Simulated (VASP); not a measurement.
# Li4Mn3O8 (a cell with a defect) in VASP: further runs

The runs below take Li4Mn3O8 (a cell with a defect) through single point, with PBE+D3(BJ).

Everything below comes from runs of VASP 6.6.1. Logs are shortened: lines on timing, memory, paths and dates and some standing lists are left out, and cuts for length are marked.

### Step 1. Starting point

The cell holds a defect, 15 atoms: a = 5.054 Å, b = 5.772 Å, c = 5.915 Å, α = 60.86°, β = 74.21°, γ = 73.42°.

### Step 2. Single point, PBE+D3(BJ), collinear spin, typed start

File INCAR:

```
PREC = Accurate
ENCUT = 520
EDIFF = 1E-6
ISMEAR = -1
SIGMA = 0.05
LREAL = Auto
LASPH = T
NELM = 150
ALGO = Normal
ISIF = 2
LWAVE = F
LCHARG = T
ISPIN = 2
MAGMOM = 0 0 0 0 3.5 3.5 3.5 0 0 0 0 0 0 0 0
LORBIT = 11
LMAXMIX = 4
GGA = PE
IVDW = 12
LELF = T
LVHAR = T
NELECT = 100.0
NBANDS = 66
```

File KPOINTS:

```
regular mesh
0
Gamma
  2 2 2
```

File POSCAR:

```
Li4Mn3O8
1.0
    5.0544410000      0.0000000000      0.0000000000
    1.6471110000      5.5322700000      0.0000000000
    1.6097050000      2.5260310000      5.1002800000
Li Mn O
4 3 8
Direct
    0.4979617520      0.7821524527      0.2542017301
    0.5081790612      0.7703429860      0.7132353518
    0.4777723074      0.2539035106      0.7118824849
    0.4750687278      0.2831962681      0.2828080027
   -0.0323241745      0.0080276719      0.0170578870
   -0.0072064226      0.4833534061      0.4994627746
   -0.0080402527      0.4946917799      0.0111366435
    0.7425917077      0.8521526647      0.9224199456
    0.7438212532      0.8868155693      0.3298838495
    0.7686360252      0.3650246953      0.3801555993
    0.7722391900      0.4124552576      0.8529531712
    0.2131234516      0.6032560544      0.5983396990
    0.2113994404      0.6425807972      0.1070333393
    0.2505324389      0.2083587629      0.0600163128
    0.2347059507      0.0880391223      0.6846486860
```

Potentials or basis: VASP PAW PBE potentials, release 64 (Li_sv, Mn_pv, O).

On the command line:

```sh
cat potpaw_PBE.64/Li_sv/POTCAR potpaw_PBE.64/Mn_pv/POTCAR potpaw_PBE.64/O/POTCAR > POTCAR
mpirun -np 1 vasp_std > vasp.out
```

OUTCAR:

```text
PREC = Accurate
   ENCUT = 520
   EDIFF = 1E-6
   ISMEAR = -1
   LREAL = Auto
   LASPH = T
   NELM = 150
   ISIF = 2
   ISPIN = 2
   LORBIT = 11
   GGA = PE
   IVDW = 12
   NELECT = 100.0
 IVDW          = 12

 ion  position               nearest neighbor table
   1  0.498  0.782  0.254-   9 1.76   8 1.93  12 2.12  10 2.27  14 2.28   5 2.73
   2  0.508  0.770  0.713-  15 1.92  11 2.02   9 2.12   8 2.20
   3  0.478  0.254  0.712-  15 1.84  12 1.98  14 2.00  10 2.04   8 2.25   4 2.46   6 2.75
   4  0.475  0.283  0.283-  10 1.97  13 2.06  14 2.20   9 2.23  15 2.24   3 2.46   6 2.66
   5  0.968  0.008  0.017-   9 1.80   8 1.96  15 1.98  13 2.01  11 2.09  14 2.21   1 2.73   7 2.83
                             7 2.95   6 2.95   6 2.98
   6  0.993  0.483  0.499-  12 1.80  10 1.90  11 1.98  13 2.14  15 2.15   9 2.18   4 2.66   3 2.75
                             7 2.86   5 2.95   5 2.98   7 3.06
   7  0.992  0.495  0.011-  14 1.74  11 1.91  13 1.91   8 1.99  10 2.04  12 2.24   5 2.83   6 2.86
                             5 2.95   6 3.06
   8  0.743  0.852  0.922-   1 1.93   5 1.96   7 1.99   2 2.20   3 2.25
   9  0.744  0.887  0.330-   1 1.76   5 1.80   2 2.12   6 2.18   4 2.23
  10  0.769  0.365  0.380-   6 1.90   4 1.97   7 2.04   3 2.04   1 2.27
  11  0.772  0.412  0.853-   7 1.91   6 1.98   2 2.02   5 2.09
  12  0.213  0.603  0.598-   6 1.80   3 1.98   1 2.12   7 2.24
  13  0.211  0.643  0.107-   7 1.91   5 2.01   4 2.06   6 2.14
  14  0.251  0.208  0.060-   7 1.74   3 2.00   4 2.20   5 2.21   1 2.28
  15  0.235  0.088  0.685-   3 1.84   2 1.92   5 1.98   6 2.15   4 2.24

  LATTYP: Found a triclinic cell.
 ALAT       =     5.7722600426
 B/A-ratio  =     1.0256727793
 C/A-ratio  =     0.8756433291
 COS(alpha) =     0.0063181008
 COS(beta)  =     0.2853494104
 COS(gamma) =     0.4884635550

  Lattice vectors:

 A1 = (  -1.6471110000,  -5.5322700000,   0.0000000000)
 A2 = (  -0.0374060000,  -3.0062390000,   5.1002800000)
 A3 = (  -5.0544410000,   0.0000000000,   0.0000000000)

Analysis of symmetry for initial positions (statically):
=====================================================================
 Subroutine PRICEL returns:
 Original cell was already a primitive cell.

 Routine SETGRP: Setting up the symmetry group for a
 triclinic supercell.

 Subroutine GETGRP returns: Found  1 space group operations
 (whereof  1 operations were pure point group operations)
 out of a pool of  2 trial point group operations.

[... 720 lines left out ...]
 k-point     1 :       0.0000    0.0000    0.0000
  band No.  band energies     occupation
      1     -45.2169      1.00000
      2     -45.0660      1.00000
      3     -44.6145      1.00000
      4     -43.5649      1.00000
      5     -43.4580      1.00000
      6     -43.2499      1.00000
[... 509 lines left out ...]
     61      12.1313      0.00000
     62      12.3882      0.00000
 [bands above 62 left out]

------------------------ aborting loop because EDIFF is reached ----------------------------------------

 Edisp (eV)   -2.61476

 E8    (eV) :    -0.9662

  FORCE on cell =-STRESS in cart. coord.  units (eV):
  Direction    XX          YY          ZZ          XY          YZ          ZX
  --------------------------------------------------------------------------------------
  -------------------------------------------------------------------------------------
  Total       4.56052     2.56387     0.81751     0.93334     1.73424     2.89333
  in kB      51.23355    28.80292     9.18401    10.48524    19.48273    32.50408
  external pressure =       29.74 kB  Pullay stress =        0.00 kB

 VOLUME and BASIS-vectors are now :
 -----------------------------------------------------------------------------
  energy-cutoff  :      520.00
  volume of cell :      142.62
      direct lattice vectors                 reciprocal lattice vectors
     5.054441000  0.000000000  0.000000000     0.197845815 -0.058904214 -0.033268669
     1.647111000  5.532270000  0.000000000     0.000000000  0.180757628 -0.089524373
     1.609705000  2.526031000  5.100280000     0.000000000  0.000000000  0.196067667

 POSITION                                       TOTAL-FORCE (eV/Angst)
 -----------------------------------------------------------------------------------
      4.21440      4.96920      1.29650        -1.034284     -0.296198     -0.275625
      4.98550      6.06340      3.63770        -0.019661      0.220582      0.111818
      3.97900      3.20290      3.63080         0.515297      0.094908      0.636951
      3.32290      2.28110      1.44240         0.014161     -0.743225     -0.233494
      4.93174      0.08750      0.08700         0.280579     -0.959214     -1.950953
      6.61814      3.93570      2.54740         0.210898      0.261343      0.372861
      5.84654      2.76490      0.05680        -0.929370      1.496527     -1.086699
      6.64180      7.04440      4.70460         1.143442      0.151067     -0.263598
      5.75130      5.73940      1.68250         1.153402      0.476020      1.136507
      5.09820      2.97970      1.93890         0.128168      0.404883     -1.104067
      5.95560      4.43640      4.35030        -0.490708     -1.345212      0.677565
      3.03400      4.84880      3.05170         0.727896      0.615201      0.229496
      2.29920      3.82530      0.54590        -0.264256      0.425730      1.133290
      1.70610      1.30430      0.30610        -0.296699     -1.985940      1.390507
      2.43340      2.21650      3.49190        -1.138864      1.183527     -0.774561
 -----------------------------------------------------------------------------------
    total drift:                               -0.005216     -0.003986     -0.004879

  FREE ENERGIE OF THE ION-ELECTRON SYSTEM (eV)
  ---------------------------------------------------
  free  energy   TOTEN  =       -97.5913476571 eV

  energy  without entropy=      -97.5651748156  energy(sigma->0) =      -97.57826124

 total charge

# of ion       s       p       d       tot
------------------------------------------
    1        2.029   0.074   0.000   2.103
    2        2.018   0.052   0.000   2.070
    3        2.029   0.074   0.000   2.104
    4        2.018   0.053   0.000   2.071
    5        0.306   6.363   4.994  11.662
    6        0.308   6.375   4.951  11.634
    7        0.340   6.434   4.982  11.756
    8        1.566   3.434   0.000   5.000
    9        1.567   3.467   0.000   5.035
   10        1.562   3.455   0.000   5.016
   11        1.566   3.461   0.000   5.026
   12        1.568   3.441   0.000   5.009
   13        1.568   3.447   0.000   5.015
   14        1.573   3.452   0.000   5.025
   15        1.562   3.442   0.000   5.004
--------------------------------------------------
tot         21.580  47.025  14.927  83.532

 magnetization (x)

# of ion       s       p       d       tot
------------------------------------------
    1        0.001   0.001   0.000   0.002
    2        0.001   0.001   0.000   0.001
    3        0.002   0.002   0.000   0.003
    4        0.001   0.001   0.000   0.001
    5        0.004  -0.000  -0.522  -0.519
    6        0.020   0.026   3.087   3.133
    7        0.019   0.024   2.751   2.795
    8        0.001   0.016   0.000   0.017
    9        0.003  -0.001   0.000   0.002
   10        0.003   0.064   0.000   0.067
   11        0.005   0.016   0.000   0.020
   12        0.003   0.054   0.000   0.057
   13        0.004   0.014   0.000   0.018
   14        0.002   0.119   0.000   0.121
   15        0.003   0.014   0.000   0.017
--------------------------------------------------
tot          0.069   0.351   5.316   5.736
```

stdout:

```text
POSCAR found type information on POSCAR LiMnO
 POSCAR found :  3 types and      15 ions
 scaLAPACK will be used
 LDA part: xc-table for (Slater+PW92), standard interpolation
 POSCAR, INCAR and KPOINTS ok, starting setup
 FFT: planning ... GRIDC
 FFT: planning ... GRID_SOFT
 FFT: planning ... GRID
 WAVECAR not read
 entering main loop
 the old and the new charge density differ
 old charge density:    99.00000 new  100.00000
    0.494E+01
```

Run time: 31 min. Hardware: 1 thread of Intel Xeon Platinum 8375C at 2.90GHz (Ice Lake), shared host; peak memory 0.43 GiB.

What came out:

```
Free energy                                           : -97.5913 eV
Largest force                                         : 2.442 eV/Å
Band gap on the k mesh                                : none (metal or under the smearing width)
Net moment                                            : 5.99 μB per cell
Site moments                                          : Li +0.00; Mn -0.52, +3.13, +2.79; O +0.02, +0.00, +0.07, +0.06, +0.12 μB
Valence electrons inside the program's atomic spheres : Li 2.10, 2.07; Mn 11.66, 11.63, 11.76; O 5.00, 5.04, 5.02, 5.03, 5.01
Dispersion energy per atom                            : -0.174 eV
```

Forces on the atoms (eV/Å):
```
Li  -1.034 -0.296 -0.276
Li  -0.020  0.221  0.112
Li   0.515  0.095  0.637
Li   0.014 -0.743 -0.233
Mn   0.281 -0.959 -1.951
Mn   0.211  0.261  0.373
Mn  -0.929  1.497 -1.087
O    1.143  0.151 -0.264
O    1.153  0.476  1.137
O    0.128  0.405 -1.104
O   -0.491 -1.345  0.678
O    0.728  0.615  0.229
O   -0.264  0.426  1.133
O   -0.297 -1.986  1.391
O   -1.139  1.184 -0.775
```

Levels at points of the mesh, in eV from the Fermi level:
Spin up:
```
           k point  band 50  band 51  band 52  band 53  band 54  band 55  band 56  band 57
(0.00, 0.00, 0.00)    -0.99    -0.83    -0.66    -0.13     0.25     0.63     0.80     1.59
(0.50, 0.00, 0.00)    -0.88    -0.79    -0.63    -0.09     0.34     0.62     0.91     1.48
(0.00, 0.50, 0.00)    -0.85    -0.84    -0.60    -0.13     0.25     0.59     0.76     1.21
(0.50, 0.50, 0.00)    -0.93    -0.69    -0.61    -0.12     0.29     0.68     0.80     1.12
(0.00, 0.00, 0.50)    -1.14    -0.89    -0.55    -0.18    -0.08     0.53     0.75     1.54
(0.50, 0.00, 0.50)    -1.04    -0.83    -0.54    -0.26    -0.08     0.48     0.76     1.47
(0.00, 0.50, 0.50)    -1.14    -0.67    -0.57     0.08     0.18     0.43     0.67     1.26
(0.50, 0.50, 0.50)    -1.04    -0.70    -0.66     0.02     0.12     0.34     0.66     1.07
```
Spin down:
| k point | band 44 | band 45 | band 46 | band 47 | band 48 | band 49 | band 50 | band 51 |
| --- | --- | --- | --- | --- | --- | --- | --- | --- |
| (0.00, 0.00, 0.00) | -1.51 | -1.43 | -1.11 | -0.90 | 0.30 | 0.60 | 0.70 | 1.11 |
| (0.50, 0.00, 0.00) | -1.70 | -1.43 | -1.14 | -0.84 | 0.25 | 0.53 | 0.67 | 1.13 |
| (0.00, 0.50, 0.00) | -1.88 | -1.60 | -0.92 | -0.65 | 0.25 | 0.60 | 0.97 | 1.03 |
| (0.50, 0.50, 0.00) | -1.85 | -1.42 | -0.88 | -0.68 | 0.23 | 0.56 | 0.93 | 0.99 |
| (0.00, 0.00, 0.50) | -1.68 | -1.44 | -1.09 | -0.71 | 0.39 | 0.77 | 0.99 | 1.05 |
| (0.50, 0.00, 0.50) | -1.84 | -1.49 | -1.08 | -0.68 | 0.36 | 0.73 | 0.91 | 1.03 |
| (0.00, 0.50, 0.50) | -1.78 | -1.27 | -0.94 | -0.87 | 0.32 | 0.72 | 0.79 | 1.27 |
| (0.50, 0.50, 0.50) | -1.77 | -1.46 | -1.04 | -0.76 | 0.25 | 0.70 | 0.78 | 1.12 |

Caveat: the k mesh is coarse (spacing up to 0.66 Å⁻¹), so the values aren't converged; the cell carries a net charge on a neutralising background, which shifts energy and pressure; the cell is charged against a uniform background, so pressure and absolute levels hang on convention; the cutoff is under 1.25 times the usual one of these potentials, so pressure, stress and relaxed cells hold a basis-set (Pulay) error; semilocal functionals often make such compounds metallic where correlation or magnetic order opens a gap, which also shifts bond lengths. With open d or f shells a metallic result of PBE can be an artefact of self-interaction; +U or a hybrid may open a gap.

### Step 3. Single point, PBE+D3(BJ), collinear spin, typed start

File INCAR:

```
  ALGO = Normal
  EDIFF = 1E-7
  ENCUT = 520
  GGA = PE
  ISIF = 2
  ISMEAR = -1
  ISPIN = 2
  IVDW = 12
  LASPH = True
  LCHARG = False
  LMAXMIX = 4
  LORBIT = 11
  LREAL = Auto
  LWAVE = False
  MAGMOM = 0 0 0 0 3.5 3.5 3.5 0 0 0 0 0 0 0 0
  NBANDS = 66
  NELECT = 100.0
  NELM = 150
  PREC = Accurate
  SIGMA = 0.05
```

File KPOINTS:

```
k-points
0
Gamma
  2 2 2
```

File POSCAR:

```
Li4Mn3O8
1.0
    5.0544410000      0.0000000000      0.0000000000
    1.6471110000      5.5322700000      0.0000000000
    1.6097050000      2.5260310000      5.1002800000
Li Mn O
4 3 8
Direct
    0.4723871527      0.7464828001      0.3336679555
    0.4592302501      0.7639565119      0.7575466445
    0.4826554350      0.2378645583      0.7354498184
    0.5007216868      0.1979843361      0.3319425600
   -0.0333329115     -0.0166636770      0.0233124456
   -0.0161477903      0.5006743253      0.4983844024
   -0.0335181081      0.5026223490      0.0017646090
    0.7676041174      0.8717664470      0.8626389139
    0.7451268780      0.8376995196      0.3641760845
    0.7489326671      0.4144373370      0.3786654850
    0.7733489592      0.3452239316      0.8740304454
    0.2104851272      0.5765972481      0.7047848353
    0.2372949152      0.6606189613      0.1626969500
    0.1719232972      0.1479820850      0.1193267821
    0.2458927779      0.1014888917      0.6517877450
```

Potentials or basis: VASP PAW PBE potentials, release 64 (Li_sv, Mn_pv, O).

On the command line:

```sh
cat potpaw_PBE.64/Li_sv/POTCAR potpaw_PBE.64/Mn_pv/POTCAR potpaw_PBE.64/O/POTCAR > POTCAR
mpirun -np 1 vasp_std > vasp.out
```

Run time: 8.6 min. Hardware: 1 thread of Intel Xeon Platinum 8375C at 2.90GHz (Ice Lake), shared host; peak memory 0.42 GiB.

It converged, with:

| Quantity | Value |
| --- | --- |
| Free energy | -98.1767 eV |
| Largest force | 2.385 eV/Å |
| Band gap on the k mesh | none (metal or under the smearing width) |
| Net moment | 9.27 μB per cell |
| Site moments | Li +0.01, +0.00, -0.00; Mn +2.65, +2.68, +3.12; O +0.10, +0.03, +0.08, +0.04, +0.07, +0.05, +0.00 μB |
| Valence electrons inside the program's atomic spheres | Li 2.12, 2.08, 2.10, 2.07; Mn 11.68, 11.63, 11.71; O 5.00, 5.08, 5.04, 5.03 |
| Dispersion energy per atom | -0.174 eV |

Forces on the atoms (eV/Å):
```
Li  -1.864 -0.615 -0.582
Li   0.189 -0.160  0.383
Li   0.312  0.072  0.629
Li  -0.001  0.060 -0.204
Mn   1.633  0.053 -1.445
Mn   1.112 -0.931  1.093
Mn   0.066  0.045  0.962
O    0.504 -0.006  1.651
O    1.270  1.989  0.132
O   -0.207 -1.157 -0.708
O   -1.046  0.626 -0.538
O    0.188 -0.513 -2.321
O   -1.429 -0.995  0.469
O    0.256 -0.456  0.534
O   -0.983  1.988 -0.056
```

Levels at points of the mesh, in eV from the Fermi level:
Spin up:
```
           k point  band 52  band 53  band 54  band 55  band 56  band 57  band 58  band 59
(0.00, 0.00, 0.00)    -1.40    -1.13    -0.81     0.20     0.44     0.87     0.98     1.49
(0.50, 0.00, 0.00)    -1.44    -0.99    -0.72     0.22     0.61     0.93     1.04     1.55
(0.00, 0.50, 0.00)    -1.32    -0.97    -0.84    -0.04     0.24     0.53     1.00     1.19
(0.50, 0.50, 0.00)    -1.26    -1.01    -0.92    -0.14     0.28     0.70     0.96     1.17
(0.00, 0.00, 0.50)    -1.49    -1.09    -0.74    -0.01     0.23     0.56     0.93     1.39
(0.50, 0.00, 0.50)    -1.41    -1.16    -0.65    -0.10     0.25     0.47     0.93     1.42
(0.00, 0.50, 0.50)    -1.37    -1.15    -0.95    -0.13     0.56     0.85     0.92     1.18
(0.50, 0.50, 0.50)    -1.23    -1.17    -0.99    -0.27     0.26     0.46     0.97     1.20
```
Spin down:
```tsv
k point	band 41	band 42	band 43	band 44	band 45	band 46	band 47	band 48	band 49	band 50
(0.00, 0.00, 0.00)	-2.45	-2.15	-1.64	-1.58	-1.44	-0.15	0.27	0.64	0.75	0.85
(0.50, 0.00, 0.00)	-2.80	-2.11	-1.91	-1.64	-1.46	-0.05	0.13	0.62	0.72	0.83
(0.00, 0.50, 0.00)	-2.80	-2.36	-2.01	-1.54	-1.36	0.32	0.38	0.68	0.75	0.87
(0.50, 0.50, 0.00)	-2.79	-2.54	-2.07	-1.74	-1.34	0.31	0.34	0.65	0.80	0.81
(0.00, 0.00, 0.50)	-2.67	-2.21	-1.98	-1.73	-1.56	0.30	0.41	0.70	0.79	0.80
(0.50, 0.00, 0.50)	-2.76	-2.37	-2.19	-1.74	-1.41	0.33	0.46	0.63	0.73	0.82
(0.00, 0.50, 0.50)	-2.78	-2.33	-2.12	-1.70	-1.14	0.02	0.61	0.67	0.76	0.91
(0.50, 0.50, 0.50)	-2.67	-2.50	-2.32	-1.73	-1.35	-0.06	0.56	0.67	0.72	0.87
```

Caveat: the k mesh is coarse (spacing up to 0.66 Å⁻¹), so the values aren't converged; the cell carries a net charge on a neutralising background, which shifts energy and pressure; the cell is charged against a uniform background, so pressure and absolute levels hang on convention; the cutoff is under 1.25 times the usual one of these potentials, so pressure, stress and relaxed cells hold a basis-set (Pulay) error; semilocal functionals often make such compounds metallic where correlation or magnetic order opens a gap, which also shifts bond lengths. With open d or f shells a metallic result of PBE can be an artefact of self-interaction; +U or a hybrid may open a gap.

[end of part 1 of 2]
